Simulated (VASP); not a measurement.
# Ta2InS4 in VASP: further runs

Runs on Ta2InS4. Level: PBE. Tasks: work function.

All numbers are computed with VASP 6.6.1; they aren't measurements. Logs are shortened: lines on timing, memory, paths and dates and some standing lists are left out, and cuts for length are marked.

## Step 1: The slab as given

The cell holds a slab with vacuum, 7 atoms: a = 3.316 Å, b = 3.316 Å, c = 26.937 Å, α = 90.00°, β = 90.00°, γ = 120.00°.

## Step 2: Work function, PBE (the (0 0 1) slab of TaInS2, cut from the database cell, not relaxed)

File INCAR:

```
SYSTEM = Ta2InS4
PREC = Accurate
ENCUT = 520
EDIFF = 1E-7
ISMEAR = 0
SIGMA = 0.05
LREAL = .FALSE.
LASPH = .TRUE.
NELM = 60
ALGO = Normal
ISIF = 2
LWAVE = .FALSE.
LCHARG = .TRUE.
LDIPOL = .TRUE.
IDIPOL = 3
DIPOL = 0.5 0.5 0.500
GGA = PE
LELF = .TRUE.
LVHAR = .TRUE.
LVACPOTAV = .TRUE.
```

File KPOINTS:

```
Automatic mesh
0
G
  9 9 1
  0 0 0
```

File POSCAR:

```
Ta2InS4
1.0
    3.3157507391      0.0000000000      0.0000000000
   -1.6578753696      2.8715243727      0.0000000000
    0.0000000000      0.0000000000     26.9367971823
S Ta In
4 2 1
Direct
    0.6666666700      0.3333333400      0.2784295382
    0.6666666700      0.3333333400      0.3937510069
    0.6666666700      0.3333333400      0.6062489931
    0.6666666700      0.3333333400      0.7215704618
    0.0000000000      0.0000000000      0.3360902725
    0.0000000000      0.0000000000      0.6639097275
    0.6666666700      0.3333333400      0.5000000000
```

Potentials or basis: VASP PAW PBE potentials, release 64 (S, Ta_pv, In_d).

Command:

```bash
$ cat potpaw_PBE.64/S/POTCAR potpaw_PBE.64/Ta_pv/POTCAR potpaw_PBE.64/In_d/POTCAR > POTCAR
$ mpirun -np 1 vasp_std > vasp.out
```

OUTCAR:

```text
SYSTEM = Ta2InS4
   PREC = Accurate
   ENCUT = 520
   EDIFF = 1E-7
   ISMEAR = 0
   LREAL = .FALSE.
   LASPH = .TRUE.
   NELM = 60
   ISIF = 2
   GGA = PE

 ion  position               nearest neighbor table
   1  0.667  0.333  0.278-   5 2.47   5 2.47   5 2.47
   2  0.667  0.333  0.394-   5 2.47   5 2.47   5 2.47   7 2.86
   3  0.667  0.333  0.606-   6 2.47   6 2.47   6 2.47   7 2.86
   4  0.667  0.333  0.722-   6 2.47   6 2.47   6 2.47
   5  0.000  0.000  0.336-   1 2.47   2 2.47   1 2.47   1 2.47   2 2.47   2 2.47
   6  0.000  0.000  0.664-   4 2.47   3 2.47   4 2.47   4 2.47   3 2.47   3 2.47
   7  0.667  0.333  0.500-   2 2.86   3 2.86

  LATTYP: Found a hexagonal cell.
 ALAT       =     3.3157507391
 C/A-ratio  =     8.1238908778

  Lattice vectors:

 A1 = (   3.3157507391,   0.0000000000,   0.0000000000)
 A2 = (  -1.6578753696,   2.8715243727,   0.0000000000)
 A3 = (   0.0000000000,   0.0000000000,  26.9367971823)

Analysis of symmetry for initial positions (statically):
=====================================================================
 Subroutine PRICEL returns:
 Original cell was already a primitive cell.

 Routine SETGRP: Setting up the symmetry group for a
 hexagonal supercell.

 Subroutine GETGRP returns: Found 12 space group operations
 (whereof 12 operations were pure point group operations)
 out of a pool of 24 trial point group operations.

The static configuration has the point symmetry D_3h.

Analysis of symmetry for dynamics (positions and initial velocities):
=====================================================================
 Subroutine PRICEL returns:
 Original cell was already a primitive cell.

 Routine SETGRP: Setting up the symmetry group for a
 hexagonal supercell.

 Subroutine GETGRP returns: Found 12 space group operations
 (whereof 12 operations were pure point group operations)
 out of a pool of 24 trial point group operations.

The dynamic configuration has the point symmetry D_3h.

 Subroutine INISYM returns: Found 12 space group operations
 (whereof 12 operations are pure point group operations),
 and found     1 'primitive' translations

----------------------------------------------------------------------------------------

                                     Primitive cell

  volume of cell :     256.4722

  direct lattice vectors                    reciprocal lattice vectors
     3.315750739  0.000000000  0.000000000     0.301590825  0.174123544  0.000000000
    -1.657875370  2.871524373  0.000000000     0.000000000  0.348247088  0.000000000
     0.000000000  0.000000000 26.936797182     0.000000000  0.000000000  0.037123938

  length of vectors
     3.315750739  3.315750739 26.936797182     0.348247088  0.348247088  0.037123938

  position of ions in fractional coordinates (direct lattice)
     0.666666670  0.333333340  0.278429538
     0.666666670  0.333333340  0.393751007
     0.666666670  0.333333340  0.606248993
     0.666666670  0.333333340  0.721570462
     0.000000000  0.000000000  0.336090273
     0.000000000  0.000000000  0.663909727
     0.666666670  0.333333340  0.500000000

  ion indices of the primitive-cell ions
   primitive index   ion index
                 1           1
                 2           2
                 3           3
                 4           4
                 5           5
                 6           6
                 7           7

----------------------------------------------------------------------------------------

 KPOINTS: Automatic mesh

Automatic generation of k-mesh.
 Grid dimensions read from file:
 generate k-points for:    9    9    1

 Generating k-lattice:

  Cartesian coordinates                     Fractional coordinates (reciprocal lattice)
     0.033510092  0.019347060  0.000000000     0.111111111 -0.000000000  0.000000000
     0.000000000  0.038694121  0.000000000     0.000000000  0.111111111  0.000000000
     0.000000000  0.000000000  0.037123938     0.000000000  0.000000000  1.000000000

  Length of vectors
     0.038694121  0.038694121  0.037123938

  Shift w.r.t. Gamma in fractional coordinates (k-lattice)
     0.000000000  0.000000000  0.000000000

 Subroutine IBZKPT returns following result:
 ===========================================

 Found     12 irreducible k-points:

 Following reciprocal coordinates:
            Coordinates               Weight
  0.000000  0.000000  0.000000      1.000000
  0.111111  0.000000  0.000000      6.000000
  0.222222  0.000000  0.000000      6.000000
  0.333333  0.000000  0.000000      6.000000
  0.444444  0.000000  0.000000      6.000000
  0.111111  0.111111  0.000000      6.000000
  0.222222  0.111111  0.000000     12.000000
  0.333333  0.111111  0.000000     12.000000
  0.444444  0.111111  0.000000      6.000000
  0.222222  0.222222  0.000000      6.000000
  0.333333  0.222222  0.000000     12.000000
  0.333333  0.333333  0.000000      2.000000
   k-points           NKPTS =     12   k-points in BZ     NKDIM =     12   number of bands    NBANDS=     35
   number of dos      NEDOS =    301   number of ions     NIONS =      7
   total plane-waves  NPLWV = 156800
   dimension x,y,z NGX =    28 NGY =   28 NGZ =  200
   dimension x,y,z NGXF=    56 NGYF=   56 NGZF=  400
   ions per type =               4   2   1
   NGX,Y,Z   is equivalent  to a cutoff of  14.04, 14.04, 12.34 a.u.
   NGXF,Y,Z  is equivalent  to a cutoff of  28.08, 28.08, 24.69 a.u.
 SYSTEM =  Ta2InS4
   PREC   = accura    normal or accurate (medium, high low for compatibility)
   ISTART =      0    job   : 0-new  1-cont  2-samecut
   ICHARG =      2    charge: 1-file 2-atom 10-const
   ISPIN  =      1    spin polarized calculation?
   LNONCOLLINEAR =      F non collinear calculations
   LSORBIT =      F    spin-orbit coupling
   LASPH  =      T    aspherical Exc in radial PAW
   ENCUT  =  520.0 eV  38.22 Ry    6.18 a.u.   6.17  6.17 50.08*2*pi/ulx,y,z
   NELM   =     60;   NELMIN=  2; NELMDL= -5     # of ELM steps
   EDIFF  = 0.1E-06   stopping-criterion for ELM
   LREAL  =      F    real-space projection
   EDIFFG = 0.1E-05   stopping-criterion for IOM
   NSW    =      0    number of steps for IOM
   IBRION =     -1    ionic relax: 0-MD 1-quasi-New 2-CG
   NFREE  =      0    steps in history (QN), initial steepest desc. (CG)
   ISIF   =      2    stress and relaxation
   ISYM   =      2    0-nonsym 1-usesym 2-fastsym
   POTIM  = 0.5000    time-step for ionic-motion
   TEBEG  =    0.0;   TEEND  =   0.0 temperature during run
   PSTRESS=    0.0 pullay stress
   NELECT =      59.0000    total number of electrons
   NUPDOWN=      -1.0000    fix difference up-down
   EMIN   =  10.00;   EMAX   =-10.00  energy-range for DOS
   EFERMI =   0.00;   METHOD = LEGACY
   ISMEAR =     0;   SIGMA  =   0.05  broadening in eV -4-tet -1-fermi 0-gaus
   EFERMI_NEDOS =   21; number of points for ismear=-14 and -15
   IALGO  =     38    algorithm
   IMIX   =      4    mixing-type and parameters
     AMIX     =   0.40;   BMIX     =  1.00
     AMIX_MAG =   1.60;   BMIX_MAG =  1.00
  volume/ion in A,a.u.               =      36.64       247.25
  Fermi-wavevector in a.u.,A,eV,Ry     =   1.003103  1.895589 13.690386  1.006215
  Thomas-Fermi vector in A             =   2.135633
   LORBIT       =      0    0 simple, 1 ext, 2 COOP (PROOUT), +10 PAW based schemes
   GGA     = PE    functional components
   LHFCALC =     F    Hartree Fock is set to
   AEXX    =    0.0000 exact exchange contribution
   IVDW    =     0    specifies the selected vdW correction
   LEPSILON=     F    determine dielectric tensor
   LRPA    =     F    only Hartree local field effects (RPA)
 non-spin polarized calculation
 Gauss-broadening in eV      SIGMA  =   0.05
  energy-cutoff  :      520.00
  volume of cell :      256.47
 maximum number of plane-waves:      6936
 NGX is ok and might be reduce to    28
   NGX = 13   NGY = 13   NGZ =101

 dipolmoment           0.000000      0.000000     -0.000000 electrons x Angstroem

 number of electron      59.0000000 magnetization

 dipolmoment           0.000000      0.000000      0.000000 electrons x Angstroem

 Free energy of the ion-electron system (eV)
  ---------------------------------------------------
  ext. energy  EPLUGINS =         0.00000000
  ---------------------------------------------------
  free energy    TOTEN  =       -49.30147925 eV

  energy without entropy =      -49.29443021  energy(sigma->0) =      -49.29795473

 E-fermi :   0.4469     XC(G=0):  -6.1252

 val. band max:        0.4082292619   @ k =   0.2222   0.0000   0.0000
 cond. band min:       0.4618874351   @ k =   0.3333   0.3333   0.0000
 fundamental gap:      0.0536581732
 Fermi energy:         0.4469454053

 k-point     1 :       0.0000    0.0000    0.0000
  band No.  band energies     occupation
      1     -34.1047      2.00000
      2     -34.1047      2.00000
      3     -33.9459      2.00000
      4     -33.9459      2.00000
      5     -33.9459      2.00000
      6     -33.9459      2.00000
[... 27 lines left out ...]
     34       3.4633      0.00000
     35       3.5858      0.00000

 k-point     2 :       0.1111    0.0000    0.0000
  band No.  band energies     occupation
      1     -34.0974      2.00000
      2     -34.0974      2.00000
      3     -33.9842      2.00000
      4     -33.9842      2.00000
      5     -33.9546      2.00000
      6     -33.9546      2.00000
[... 27 lines left out ...]
     34       3.4951      0.00000
     35       3.5466      0.00000

 k-point     3 :       0.2222    0.0000    0.0000
  band No.  band energies     occupation
      1     -34.0804      2.00000
      2     -34.0804      2.00000
      3     -34.0786      2.00000
      4     -34.0786      2.00000
      5     -33.9767      2.00000
      6     -33.9767      2.00000
[... 27 lines left out ...]
     34       3.4418      0.00000
     35       3.7381      0.00000

 k-point     4 :       0.3333    0.0000    0.0000
  band No.  band energies     occupation
      1     -34.1867      2.00000
      2     -34.1867      2.00000
      3     -34.0579      2.00000
      4     -34.0579      2.00000
      5     -34.0016      2.00000
      6     -34.0016      2.00000
[... 27 lines left out ...]
     34       3.6110      0.00000
     35       3.8263      0.00000

 k-point     5 :       0.4444    0.0000    0.0000
  band No.  band energies     occupation
      1     -34.2552      2.00000
      2     -34.2552      2.00000
      3     -34.0442      2.00000
      4     -34.0442      2.00000
      5     -34.0178      2.00000
      6     -34.0178      2.00000
[... 27 lines left out ...]
     34       3.9929      0.00000
     35       4.2987      0.00000

 k-point     6 :       0.1111    0.1111    0.0000
  band No.  band energies     occupation
      1     -34.0846      2.00000
      2     -34.0846      2.00000
      3     -34.0479      2.00000
      4     -34.0479      2.00000
      5     -33.9734      2.00000
      6     -33.9734      2.00000
[... 27 lines left out ...]
     34       3.5439      0.00000
     35       3.6020      0.00000

 k-point     7 :       0.2222    0.1111    0.0000
  band No.  band energies     occupation
      1     -34.1412      2.00000
      2     -34.1412      2.00000
      3     -34.0648      2.00000
      4     -34.0648      2.00000
      5     -34.0047      2.00000
      6     -34.0047      2.00000
[... 27 lines left out ...]
     34       3.6601      0.00000
     35       3.9198      0.00000

 k-point     8 :       0.3333    0.1111    0.0000
  band No.  band energies     occupation
      1     -34.2215      2.00000
      2     -34.2215      2.00000
      3     -34.0474      2.00000
      4     -34.0474      2.00000
      5     -34.0326      2.00000
      6     -34.0326      2.00000
[... 27 lines left out ...]
     34       4.0859      0.00000
     35       4.1393      0.00000

 k-point     9 :       0.4444    0.1111    0.0000
  band No.  band energies     occupation
      1     -34.2527      2.00000
      2     -34.2527      2.00000
      3     -34.0435      2.00000
      4     -34.0435      2.00000
      5     -34.0405      2.00000
      6     -34.0405      2.00000
[... 27 lines left out ...]
     34       4.3077      0.00000
     35       4.4198      0.00000

 k-point    10 :       0.2222    0.2222    0.0000
  band No.  band energies     occupation
      1     -34.1929      2.00000
      2     -34.1929      2.00000
      3     -34.0540      2.00000
      4     -34.0540      2.00000
      5     -34.0487      2.00000
      6     -34.0487      2.00000
[... 27 lines left out ...]
     34       3.6558      0.00000
     35       4.1053      0.00000

 k-point    11 :       0.3333    0.2222    0.0000
  band No.  band energies     occupation
      1     -34.2177      2.00000
      2     -34.2177      2.00000
      3     -34.0947      2.00000
      4     -34.0947      2.00000
      5     -34.0381      2.00000
      6     -34.0381      2.00000
[... 27 lines left out ...]
     34       3.3890      0.00000
     35       4.0861      0.00000

 k-point    12 :       0.3333    0.3333    0.0000
  band No.  band energies     occupation
      1     -34.1876      2.00000
      2     -34.1876      2.00000
      3     -34.1480      2.00000
      4     -34.1480      2.00000
      5     -34.0345      2.00000
      6     -34.0345      2.00000
[... 27 lines left out ...]
     34       2.7685      0.00000
     35       4.1846      0.00000

------------------------ aborting loop because EDIFF is reached ----------------------------------------

  FORCE on cell =-STRESS in cart. coord.  units (eV):
  Direction    XX          YY          ZZ          XY          YZ          ZX
  --------------------------------------------------------------------------------------
  -------------------------------------------------------------------------------------
  Total        2.1927066      2.1927066      1.7988790     -0.0000000      0.0000000      0.0000000
  in kB       13.6977986     13.6977986     11.2375648     -0.0000000      0.0000000      0.0000000
  external PRESSURE =      12.8777207 kB  Pullay stress =       0.0000000 kB

 VOLUME and BASIS-vectors are now :
 -----------------------------------------------------------------------------
  energy-cutoff  :      520.00
  volume of cell :      256.47
      direct lattice vectors                 reciprocal lattice vectors
     3.315750739  0.000000000  0.000000000     0.301590825  0.174123544  0.000000000
    -1.657875370  2.871524373  0.000000000     0.000000000  0.348247088  0.000000000
     0.000000000  0.000000000 26.936797182     0.000000000  0.000000000  0.037123938

 POSITION                                       TOTAL-FORCE (eV/Angst)
 -----------------------------------------------------------------------------------
      1.65788      0.95717      7.50000         0.000000     -0.000000     -0.049241
      1.65788      0.95717     10.60639        -0.000000     -0.000000      0.227675
      1.65788      0.95717     16.33041        -0.000000     -0.000000     -0.227675
      1.65788      0.95717     19.43680         0.000000     -0.000000      0.049241
      0.00000      0.00000      9.05320        -0.000000      0.000000     -0.291556
      0.00000      0.00000     17.88360        -0.000000      0.000000      0.291556
      1.65788      0.95717     13.46840        -0.000000      0.000000      0.000000
 -----------------------------------------------------------------------------------
    total drift:                                0.000000     -0.000047      0.000000

  FREE ENERGIE OF THE ION-ELECTRON SYSTEM (eV)
  ---------------------------------------------------
  free  energy   TOTEN  =       -49.3014792457 eV

  energy  without entropy=      -49.2944302135  energy(sigma->0) =      -49.29795473

 vacuum level on the upper side and lower side of the slab         6.199         6.199
```

It took 4.9 min on 1 thread of Intel Xeon Platinum 8488C (Sapphire Rapids), shared host; peak memory 0.45 GiB.

What came out:

```yaml
Free_energy: -49.3015 eV
Largest_force: 0.292 eV/Å
Band_gap_on_the_k_mesh: none (metal or under the smearing width)
Work_function_of_the_upper_face: 5.75 eV
Work_function_of_the_lower_face: 5.75 eV
```

Forces in eV/Å, atoms in the order of the input:
```
S    0.000  0.000 -0.049
S    0.000  0.000  0.228
S    0.000  0.000 -0.228
S    0.000  0.000  0.049
Ta   0.000  0.000 -0.292
Ta   0.000  0.000  0.292
In   0.000  0.000  0.000
```

Levels at points of the mesh, in eV from the Fermi level:
```
           k point  band 27  band 28  band 29  band 30  band 31  band 32
(0.00, 0.00, 0.00)    -1.53    -1.53     0.37     0.97     2.99     2.99
```

Spin-orbit coupling is left out, which matters for the levels of Ta.

(Part 1 of 3 ends here.)
